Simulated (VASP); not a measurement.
# BeNi, energy along a vibration (SMASS = -2): which settings are enough?

BeNi, Pm-3m (no. 221), atoms displaced along the mode, 2 atoms in the cell. PBEsol, energy along a line of displacements; PAW potentials Ni, Be (PBE set). VASP 6.6.1.

Wanted: harmonic frequency within 1 %.

Space group without the displacement: Pm-3m (no. 221); Mode: optical mode at Gamma along [111]; Step along the mode (Å): 0.02.

POSCAR:
```
BeNi
1.0
    2.5869995900      0.0000000000      0.0000000000
    0.0000000000      2.5869995900      0.0000000000
    0.0000000000      0.0000000000      2.5869995900
Ni Be
1 1
Direct
    0.4976234961      0.4976234961      0.4976234961
    0.0154773921      0.0154773921      0.0154773921

    0.0015370036   0.0015370036   0.0015370036
   -0.0100100018  -0.0100100018  -0.0100100018
```

The series start from k mesh: 7 × 7 × 7; Cutoff (eV): 360; Extrapolation between steps (IWAVPR): 11; Precision and projection: Accurate, reciprocal space. Each series keeps the choices made before it, and each single choice may use up half of a tolerance.

## k mesh

| k mesh | Harmonic frequency (THz) | Time (s) |
|---|---|---|
| 3 × 3 × 3 | 13.56 | 11 |
| 5 × 5 × 5 | 14.85 | 14 |
| 6 × 6 × 6 | 14.95 | 21 |
| 7 × 7 × 7 | 14.94 | 31 |
| 9 × 9 × 9 | 14.99 | 46 |
| 12 × 12 × 12 (reference) | 14.9 | 100 |

Chosen: 12 × 12 × 12; the next looser run is off by more than half of the tolerance, so convergence isn't shown beyond this value.

## Cutoff (eV)

| Cutoff (eV) | Harmonic frequency (THz) | Time (s) |
|---|---|---|
| 190 | 15.24 | 49 |
| 230 | 14.51 | 76 |
| 270 | 14.87 | 83 |
| 320 | 14.91 | 87 |
| 360 | 14.9 | 100 |
| 410 (reference) | 14.89 | 182 |

Chosen: 270, the loosest value from which every tighter one stays within half of the tolerance.

## Extrapolation between steps (IWAVPR)

| Extrapolation between steps (IWAVPR) | Harmonic frequency (THz) | Time (s) |
|---|---|---|
| 11 | 14.87 | 83 |
| 12 | 14.87 | 57 |
| 0 | 14.87 | 77 |

Chosen: 12, the fastest of those that stay within half of the tolerance.

## Precision and projection

| Precision and projection | Harmonic frequency (THz) | Time (s) |
|---|---|---|
| Accurate, reciprocal space | 14.87 | 57 |
| Normal, reciprocal space | 14.87 | 47 |
| Normal, Auto | 14.87 | 70 |

Chosen: Accurate, reciprocal space; no other choice that stays within half of the tolerance saves 30 % of the time.

## All choices together

| Input | Harmonic frequency (THz) | Time (s) |
|---|---|---|
| defaults on a coarse mesh (naive) | 15.17 | 2.5 |
| chosen settings | 14.87 | 57 |
| reference settings throughout | 14.89 | 182 |

The chosen settings stay within the tolerance of the reference run, but the reference itself isn't shown to be converged in: k mesh.

## The input

INCAR:
```
GGA = PS
PREC = Accurate
ENCUT = 270
EDIFF = 1E-7
ALGO = Normal
LREAL = False
LASPH = True
ISMEAR = 1
SIGMA = 0.15
ISYM = 0
LWAVE = False
LCHARG = False
IBRION = 0
SMASS = -2
POTIM = 1
NSW = 9
NELMIN = 4
IWAVPR = 12
KPAR = 2
ISPIN = 2
MAGMOM = 1 0
```

KPOINTS:
```
Automatic mesh
0
Gamma
  12 12 12
  0 0 0
```

Commands:
```
cat potpaw_PBE.64/Ni/POTCAR potpaw_PBE.64/Be/POTCAR > POTCAR
mpirun -np 2 vasp_std > vasp.out
```

The chosen input took VASP 6.6.1 57 s on 2 cores (Intel Xeon 6975P-C (Granite Rapids)), a shared host.

## An input that fails: SMASS left out, so the atoms move under their forces

It runs to its end, but against the unchanged starting input it is off by 8.6 % in the harmonic frequency.

Changes against the starting input:
```
- SMASS = -2
```
